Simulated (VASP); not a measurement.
# MoS2: band edges, masses and strain, part 7 of 10

Wanted: where the band edges of MoS2 lie, how heavy the carriers are and how strain moves the gap. The start is a cell from a database of measured crystal structures.

VASP 6.6.1, plane waves and PAW; the level of theory is named at each step.

So far. Step 12 (Bands of the strained cell, strain hydrostatic 0.5 %): The run ends at a pressure of -2.03 GPa, with forces up to 0.0010 eV/Å. Step 14 (Bands of the strained cell, strain along x -0.5 %): The run ends at a pressure of -0.55 GPa, with forces up to 8.9e-4 eV/Å.

## 16. Bands of the strained cell, strain along x 0.5 %

Level of this step: PBEsol; plane waves and PAW (Mo_sv, S) (VASP).

Input file INCAR:

```
SYSTEM = MoS2
PREC = Accurate
ENCUT = 400
EDIFF = 1E-06
NELM = 100
ISMEAR = 0
SIGMA = 0.02
LREAL = .FALSE.
ALGO = Normal
GGA = PS
NBANDS = 26
LASPH = .TRUE.
LORBIT = 11
LWAVE = .FALSE.
LCHARG = .FALSE.
KPAR = 4
ISIF = 2
```

Input file POSCAR:

```
MoS2
1.0
    1.5878999397      0.9122133910      6.1500000000
   -1.5878999397      0.9122133910      6.1500000000
    0.0000000000     -1.8244267820      6.1500000000
Mo S
1 2
Direct
    0.9998952229      0.9998952229      0.0005029316
    0.2495890425      0.2495890425      0.2493086667
    0.4175157346      0.4175157346      0.4171884017
```

Input file KPOINTS:

```
Automatic mesh
0
Gamma
10 10 10
0 0 0
```

Input file KPOINTS_OPT:

```
Line mode
16
Line-mode
Reciprocal
  0.00000000   0.00000000   0.00000000 GAMMA
 -0.50000000  -0.50000000   0.00000000 Y

 -0.50000000  -0.50000000   0.00000000 Y
 -0.34066700  -0.34066700   0.18133401 F

 -0.34066700  -0.34066700   0.18133401 F
  0.00000000   0.00000000   0.50000000 L

  0.00000000   0.00000000   0.50000000 L
 -0.18064563   0.18064563   0.50000000 I

  0.18064563   0.81935437   0.50000000 I1
  0.50000000   0.50000000   0.50000000 Z

  0.50000000   0.50000000   0.50000000 Z
  0.34066700   0.34066700   0.81866599 F1

 -0.50000000  -0.50000000   0.00000000 Y
 -0.65842406  -0.34157594   0.00000000 X1

 -0.34157594   0.34157594   0.00000000 X
  0.00000000   0.00000000   0.00000000 GAMMA

  0.00000000   0.00000000   0.00000000 GAMMA
 -0.50000000   0.00000000   0.00000000 N

  0.00000000   0.50000000   0.50000000 M
  0.00000000   0.00000000   0.00000000 GAMMA
```

The projector-augmented-wave data sets are Mo_sv and S (PBE family, release 64).

The run is started by

```console
$ mpirun -np 4 vasp_std
```

The program printed:

```text
[... set-up lines as in an earlier step ...]
 entering main loop
       N       E                     dE             d eps       ncg     rms          rms(c)
DAV:   1     0.145940729423E+03    0.14594E+03   -0.11217E+04 14968   0.776E+02
DAV:   2    -0.196228306083E+02   -0.16556E+03   -0.15956E+03 17930   0.235E+02
DAV:   3    -0.248689388584E+02   -0.52461E+01   -0.52092E+01 17888   0.395E+01
DAV:   4    -0.249127133880E+02   -0.43775E-01   -0.43756E-01 17870   0.397E+00
[...]
DAV:  12    -0.234417889070E+02    0.15882E-04   -0.45508E-05 16026   0.327E-02    0.294E-02
DAV:  13    -0.234417952202E+02   -0.63132E-05   -0.64885E-06 15820   0.124E-02    0.615E-03
DAV:  14    -0.234417952527E+02   -0.32469E-07   -0.51908E-07 13726   0.360E-03
   1 F= -.23441795E+02 E0= -.23441795E+02  d E =-.736380E-82
 Start KPOINTS_OPT (optional k-point list driver)
k-point batch [1-160\160]
       N       E                     dE             ncg
DAV:   1    -0.839501177100E+04   -0.11765E+06     8704
DAV:   2    -0.340779794149E+05   -0.25683E+05    10144
DAV:   3    -0.348509559838E+05   -0.77298E+03    10230
DAV:   4    -0.348573716582E+05   -0.64157E+01    10000
DAV:   5    -0.348574533118E+05   -0.81654E-01    10306
DAV:   6    -0.348574547780E+05   -0.14662E-02    10092
DAV:   7    -0.348574548097E+05   -0.31765E-04    10108
DAV:   8    -0.348574548104E+05   -0.68398E-06     7376
```

Elapsed: 2 min, on 4 MPI ranks of Intel Xeon 6975P-C (Granite Rapids), shared host; peak memory 2.1 GiB.

Parts of OUTCAR (step 16):

```text
  Total       -0.8945793     -0.6236600      0.0176127      0.0000000     -0.0045895      0.0000000
  in kB      -26.8153515    -18.6944437      0.5279472      0.0000000     -0.1375710      0.0000000
  external PRESSURE =     -14.9939493 kB  Pullay stress =       0.0000000 kB

 POSITION                                       TOTAL-FORCE (eV/Angst)
 -----------------------------------------------------------------------------------
      0.00000      1.82332     12.30180         0.000000      0.000668      0.000078
      0.00000      0.00051      4.60319         0.000000     -0.000547     -0.000510
      0.00000      0.00060      7.70115         0.000000     -0.000121      0.000433
 -----------------------------------------------------------------------------------
    total drift:                               -0.000000      0.000003      0.000091

  FREE ENERGIE OF THE ION-ELECTRON SYSTEM (eV)
  ---------------------------------------------------
  free  energy   TOTEN  =       -23.4417952527 eV

  energy  without entropy=      -23.4417952527  energy(sigma->0) =      -23.44179525

[... 2 parts as in an earlier step ...]

[... 1 further part left out ...]
[key lines of the parts left out:]
E-fermi :   7.7751
```

Electronic bands along the path, in eV, zero at the valence-band top; v1 is the highest filled band, c1 the lowest empty one:

```tsv
point	v4	v3	v2	v1	c1	c2	c3	c4
Γ	-2.32	-2.28	-1.23	-1.20	2.00	2.03	2.41	2.45
0.47 of the way	-3.22	-2.70	-1.89	-1.29	1.34	1.65	2.43	3.07
Y	-3.98	-2.92	-1.86	-1.32	1.53	2.12	2.95	3.88
0.47 of the way	-3.98	-2.89	-1.85	-1.32	1.53	2.13	2.96	3.85
F	-3.99	-2.79	-1.82	-1.34	1.54	2.15	3.01	3.76
0.47 of the way	-4.03	-2.53	-1.72	-1.41	1.56	2.07	3.26	3.56
L	-4.05	-2.34	-1.66	-1.48	1.58	1.99	3.42	3.44
0.47 of the way	-3.87	-3.04	-2.52	-1.13	1.40	2.24	2.66	3.90
I	-4.39	-3.78	-2.83	-0.78	0.97	2.25	2.99	4.20
jump to I1	-4.39	-3.78	-2.83	-0.78	0.97	2.25	2.99	4.20
0.47 of the way	-4.19	-2.83	-1.95	-1.58	1.45	1.85	2.15	3.60
Z	-3.41	-2.29	-2.25	0.00	2.10	2.12	2.27	2.31
0.47 of the way	-3.16	-2.76	-2.30	-1.22	1.66	1.94	2.08	3.06
F1	-3.99	-2.79	-1.82	-1.34	1.54	2.15	3.01	3.76
jump to Y	-3.98	-2.92	-1.86	-1.32	1.53	2.12	2.95	3.88
0.53 of the way	-4.05	-3.36	-2.75	-1.02	1.45	2.44	2.92	3.60
X1	-4.40	-3.71	-2.86	-0.77	0.95	2.26	2.96	4.20
jump to X	-4.40	-3.71	-2.86	-0.77	0.95	2.26	2.96	4.20
0.53 of the way	-3.69	-2.71	-1.54	-1.48	0.93	1.74	2.23	3.52
Γ	-2.32	-2.28	-1.23	-1.20	2.00	2.03	2.41	2.45
0.53 of the way	-3.38	-2.44	-1.75	-1.62	1.21	1.73	2.68	3.08
N	-4.00	-2.36	-1.62	-1.51	1.57	1.99	3.43	3.46
jump to M	-3.92	-2.94	-1.81	-1.34	1.53	2.12	2.96	3.89
0.53 of the way	-3.18	-2.66	-1.90	-1.30	1.32	1.69	2.43	3.08
Γ	-2.32	-2.28	-1.23	-1.20	2.00	2.03	2.41	2.45
```

Of the projections kept (Mo, S), the largest for each band there; the rest of the weight can lie on other orbitals:

```tsv
point	v4	v3	v2	v1	c1	c2	c3	c4
Γ	Mo 0.62	Mo 0.62	S 0.77	Mo 0.70	S 0.51	S 0.51	S 0.61	S 0.61
Y	Mo 0.58	S 0.73	S 0.84	Mo 0.65	Mo 0.97	Mo 0.90	Mo 0.68	Mo 0.59
F	Mo 0.57	S 0.73	S 0.83	Mo 0.67	Mo 0.96	Mo 0.90	Mo 0.66	Mo 0.59
L	Mo 0.56	S 0.72	S 0.82	Mo 0.72	Mo 0.96	Mo 0.92	Mo 0.63	Mo 0.62
I	S 0.64	S 0.79	S 0.67	Mo 0.84	Mo 0.92	Mo 0.79	Mo 0.78	Mo 0.71
I1	S 0.64	S 0.79	S 0.67	Mo 0.84	Mo 0.92	Mo 0.79	Mo 0.78	Mo 0.71
```

On this path the gap is indirect, 0.88 eV, with the valence top at Z and the conduction bottom between X and Γ. The least direct gap is 1.71 eV.

## 17. Strained cell, atoms relaxed

Changes to INCAR since step 16:

```diff
@@ -10,3 +10,3 @@
 GGA = PS
-NBANDS = 26
+NBANDS = 19
 LASPH = .TRUE.
@@ -16,2 +16,5 @@
 KPAR = 4
+IBRION = 2
+NSW = 30
 ISIF = 2
+EDIFFG = -0.003
```

Input file POSCAR:

```
MoS2
1.0
    1.5799999400      0.9076523240      6.1500000000
   -1.5799999400      0.9076523240      6.1500000000
    0.0000000000     -1.8153046481      6.1500000000
Mo S
1 2
Direct
    0.0000969778      0.0000969778      0.0000969778
    0.2493547625      0.2493547625      0.2493547625
    0.4175482597      0.4175482597      0.4175482597
```

KPOINTS is that of step 16.

The run is started by

```console
$ mpirun -np 4 vasp_std
```

The program printed:

```text
[... set-up lines as in an earlier step ...]
 entering main loop
       N       E                     dE             d eps       ncg     rms          rms(c)
DAV:   1     0.148899979002E+03    0.14890E+03   -0.11907E+04 11052   0.106E+03
DAV:   2    -0.192317544379E+02   -0.16813E+03   -0.16427E+03 13510   0.291E+02
DAV:   3    -0.248326516063E+02   -0.56009E+01   -0.55540E+01 13018   0.501E+01
DAV:   4    -0.248940859527E+02   -0.61434E-01   -0.61400E-01 13633   0.560E+00
[...]
DAV:  12    -0.234457969150E+02    0.17879E-04   -0.77820E-05 12287   0.580E-02    0.227E-02
DAV:  13    -0.234458064196E+02   -0.95047E-05   -0.16770E-05 11873   0.236E-02    0.789E-03
DAV:  14    -0.234458064671E+02   -0.47433E-07   -0.10513E-06  7859   0.650E-03
   1 F= -.23445806E+02 E0= -.23445806E+02  d E =-.234458E+02
[...]
2 F= -.23445960E+02 E0= -.23445960E+02  d E =-.153140E-03
[...]
3 F= -.23445961E+02 E0= -.23445961E+02  d E =-.154229E-03
[...]
4 F= -.23445967E+02 E0= -.23445967E+02  d E =-.623001E-05
[...]
5 F= -.23445967E+02 E0= -.23445967E+02  d E =-.665831E-05
[...]
reached required accuracy - stopping structural energy minimisation
```

Wall time 1.8 min (4 MPI ranks); peak memory 1.6 GiB.

From OUTCAR (step 17):

```text
  Total       -0.4360541     -0.1539382      0.0457044      0.0000000     -0.0047647      0.0000000
  in kB      -13.2022512     -4.6607295      1.3837758      0.0000000     -0.1442598      0.0000000
  external PRESSURE =      -5.4930683 kB  Pullay stress =       0.0000000 kB

 POSITION                                       TOTAL-FORCE (eV/Angst)
 -----------------------------------------------------------------------------------
      0.00000      1.81421     12.30178         0.000000      0.000041      0.000398
      0.00000      0.00050      4.59802         0.000000     -0.000264     -0.001050
      0.00000      0.00059      7.70635         0.000000      0.000223      0.000652
 -----------------------------------------------------------------------------------
    total drift:                               -0.000000      0.000063      0.000099

  FREE ENERGIE OF THE ION-ELECTRON SYSTEM (eV)
  ---------------------------------------------------
  free  energy   TOTEN  =       -23.4459673542 eV

  energy  without entropy=      -23.4459673542  energy(sigma->0) =      -23.44596735

[... 2 parts as in an earlier step ...]

[... 2 further parts left out ...]
[key lines of the parts left out:]
E-fermi :   7.6778
```

## 18. Bands of the strained cell

Changes to INCAR since step 17:

```diff
@@ -10,3 +10,3 @@
 GGA = PS
-NBANDS = 19
+NBANDS = 26
 LASPH = .TRUE.
@@ -16,5 +16,2 @@
 KPAR = 4
-IBRION = 2
-NSW = 30
 ISIF = 2
-EDIFFG = -0.003
```

Input file POSCAR:

```
MoS2
1.0
    1.5799999400      0.9076523240      6.1500000000
   -1.5799999400      0.9076523240      6.1500000000
    0.0000000000     -1.8153046481      6.1500000000
Mo S
1 2
Direct
    0.9998954801      0.9998954801      0.0004982865
    0.2493078337      0.2493078337      0.2490300169
    0.4177966862      0.4177966862      0.4174716966
```

KPOINTS is that of step 17.

Input file KPOINTS_OPT:

```
Line mode
16
Line-mode
Reciprocal
  0.00000000   0.00000000   0.00000000 GAMMA
 -0.50000000  -0.50000000   0.00000000 Y

 -0.50000000  -0.50000000   0.00000000 Y
 -0.34059385  -0.34059385   0.18118770 F

 -0.34059385  -0.34059385   0.18118770 F
  0.00000000   0.00000000   0.50000000 L

  0.00000000   0.00000000   0.50000000 L
 -0.18049438   0.18049438   0.50000000 I

  0.18049438   0.81950562   0.50000000 I1
  0.50000000   0.50000000   0.50000000 Z

  0.50000000   0.50000000   0.50000000 Z
  0.34059385   0.34059385   0.81881230 F1

 -0.50000000  -0.50000000   0.00000000 Y
 -0.65849337  -0.34150663   0.00000000 X1

 -0.34150663   0.34150663   0.00000000 X
  0.00000000   0.00000000   0.00000000 GAMMA

  0.00000000   0.00000000   0.00000000 GAMMA
 -0.50000000   0.00000000   0.00000000 N

  0.00000000   0.50000000   0.50000000 M
  0.00000000   0.00000000   0.00000000 GAMMA
```

The run is started by

```console
$ mpirun -np 4 vasp_std
```

The program printed:

```text
[... set-up lines as in an earlier step ...]
 entering main loop
       N       E                     dE             d eps       ncg     rms          rms(c)
DAV:   1     0.145434478207E+03    0.14543E+03   -0.11251E+04 14904   0.777E+02
DAV:   2    -0.196746301446E+02   -0.16511E+03   -0.15914E+03 17846   0.235E+02
DAV:   3    -0.248537526285E+02   -0.51791E+01   -0.51429E+01 17912   0.393E+01
DAV:   4    -0.248964767577E+02   -0.42724E-01   -0.42706E-01 17856   0.392E+00
[...]
DAV:  12    -0.234459614916E+02    0.16131E-04   -0.43692E-05 15906   0.321E-02    0.307E-02
DAV:  13    -0.234459672807E+02   -0.57891E-05   -0.62860E-06 15842   0.124E-02    0.662E-03
DAV:  14    -0.234459673090E+02   -0.28262E-07   -0.56634E-07 13522   0.382E-03
   1 F= -.23445967E+02 E0= -.23445967E+02  d E =-.167248E-16
 Start KPOINTS_OPT (optional k-point list driver)
k-point batch [1-160\160]
       N       E                     dE             ncg
DAV:   1    -0.735515314301E+04   -0.11748E+06     8560
DAV:   2    -0.335861422835E+05   -0.26231E+05    10136
DAV:   3    -0.343701286377E+05   -0.78399E+03    10082
DAV:   4    -0.343764690529E+05   -0.63404E+01    10150
DAV:   5    -0.343765486832E+05   -0.79630E-01    10258
DAV:   6    -0.343765500935E+05   -0.14103E-02    10148
DAV:   7    -0.343765501236E+05   -0.30142E-04    10008
DAV:   8    -0.343765501243E+05   -0.68809E-06     7372
```

Wall time 1.7 min (4 MPI ranks); peak memory 2.1 GiB.

Parts of OUTCAR (step 18):

```text
  Total       -0.4352456     -0.1541782      0.0493622      0.0000000     -0.0047241      0.0000000
  in kB      -13.1777735     -4.6679959      1.4945223      0.0000000     -0.1430300      0.0000000
  external PRESSURE =      -5.4504157 kB  Pullay stress =       0.0000000 kB

 POSITION                                       TOTAL-FORCE (eV/Angst)
 -----------------------------------------------------------------------------------
      0.00000      1.81421     12.30178         0.000000     -0.000328      0.000419
      0.00000      0.00050      4.59802         0.000000     -0.000066     -0.000695
      0.00000      0.00059      7.70635         0.000000      0.000394      0.000276
 -----------------------------------------------------------------------------------
    total drift:                               -0.000000     -0.000001      0.000080

  FREE ENERGIE OF THE ION-ELECTRON SYSTEM (eV)
  ---------------------------------------------------
  free  energy   TOTEN  =       -23.4459673090 eV

  energy  without entropy=      -23.4459673090  energy(sigma->0) =      -23.44596731

[... 2 parts as in an earlier step ...]

[... 1 further part left out ...]
[key lines of the parts left out:]
E-fermi :   7.7043
```

The run ends at a pressure of -0.55 GPa, with forces up to 7.0e-4 eV/Å.

## 19. Strained cell, atoms relaxed

Changes to INCAR since step 18:

```diff
@@ -10,3 +10,3 @@
 GGA = PS
-NBANDS = 26
+NBANDS = 19
 LASPH = .TRUE.
@@ -16,2 +16,5 @@
 KPAR = 4
+IBRION = 2
+NSW = 30
 ISIF = 2
+EDIFFG = -0.003
```

Input file POSCAR:

```
MoS2
1.0
    1.5799999400      0.9167744580      6.1500000000
   -1.5799999400      0.9167744580      6.1500000000
    0.0000000000     -1.8335489159      6.1500000000
Mo S
1 2
Direct
    0.0000969778      0.0000969778      0.0000969778
    0.2493547625      0.2493547625      0.2493547625
    0.4175482597      0.4175482597      0.4175482597
```

KPOINTS is that of step 18.

The run is started by

```console
$ mpirun -np 4 vasp_std
```

The program printed:

```text
[... set-up lines as in an earlier step ...]
 entering main loop
       N       E                     dE             d eps       ncg     rms          rms(c)
DAV:   1     0.148296305059E+03    0.14830E+03   -0.11893E+04 11076   0.106E+03
DAV:   2    -0.191876007536E+02   -0.16748E+03   -0.16368E+03 13416   0.291E+02
DAV:   3    -0.248525193917E+02   -0.56649E+01   -0.56183E+01 13129   0.504E+01
DAV:   4    -0.249143930777E+02   -0.61874E-01   -0.61844E-01 13549   0.558E+00
[...]
DAV:  12    -0.234416297740E+02    0.20877E-04   -0.89227E-05 12285   0.625E-02    0.261E-02
DAV:  13    -0.234416399567E+02   -0.10183E-04   -0.19073E-05 11869   0.254E-02    0.863E-03
DAV:  14    -0.234416400160E+02   -0.59256E-07   -0.12021E-06  7965   0.690E-03
   1 F= -.23441640E+02 E0= -.23441640E+02  d E =-.234416E+02
[... from here on, the cycles between the ionic steps are left out ...]
   2 F= -.23441791E+02 E0= -.23441791E+02  d E =-.151267E-03
   3 F= -.23441791E+02 E0= -.23441791E+02  d E =-.151363E-03
   4 F= -.23441791E+02 E0= -.23441791E+02  d E =-.151307E-03
   5 F= -.23441797E+02 E0= -.23441797E+02  d E =-.520315E-05
   6 F= -.23441797E+02 E0= -.23441797E+02  d E =-.567694E-05
[...]
reached required accuracy - stopping structural energy minimisation
```

The job ended after 2 min (4 MPI ranks; peak memory 1.6 GiB).

Parts of OUTCAR (step 19):

```text
  Total       -0.6200519     -0.8948906      0.0206484      0.0000000      0.0045799      0.0000000
  in kB      -18.5862882    -26.8246819      0.6189446      0.0000000      0.1372855      0.0000000
  external PRESSURE =     -14.9306752 kB  Pullay stress =       0.0000000 kB

 POSITION                                       TOTAL-FORCE (eV/Angst)
 -----------------------------------------------------------------------------------
      0.00000     -1.83246      6.15180         0.000000     -0.000978      0.000079
      0.00000     -0.00050      4.60319         0.000000      0.000704     -0.000030
      0.00000     -0.00059      7.70116         0.000000      0.000274     -0.000049
 -----------------------------------------------------------------------------------
    total drift:                                0.000000     -0.000142      0.000047

  FREE ENERGIE OF THE ION-ELECTRON SYSTEM (eV)
  ---------------------------------------------------
  free  energy   TOTEN  =       -23.4417969999 eV

  energy  without entropy=      -23.4417969999  energy(sigma->0) =      -23.44179700

[... 2 parts as in an earlier step ...]

[... 2 further parts left out ...]
[key lines of the parts left out:]
E-fermi :   7.7322
```

(Part 7 of 10 ends here.)

[Lines on the potential files, build, host, timing and source positions are cut from VASP's logs without a mark.]

[Logs are printed without paths, hosts, clocks, repeated set-up lines and the standing remarks that a program may print on its own settings, such as how far it seeks lower states.]

[Hosts, paths, dates, database ids (printed as entryN), source tags and the programs' standing remarks are cut or masked in the printed files.]

[In band tables of VASP the shares of atoms and orbitals are scaled to a sum of 1 inside the atoms' spheres.]
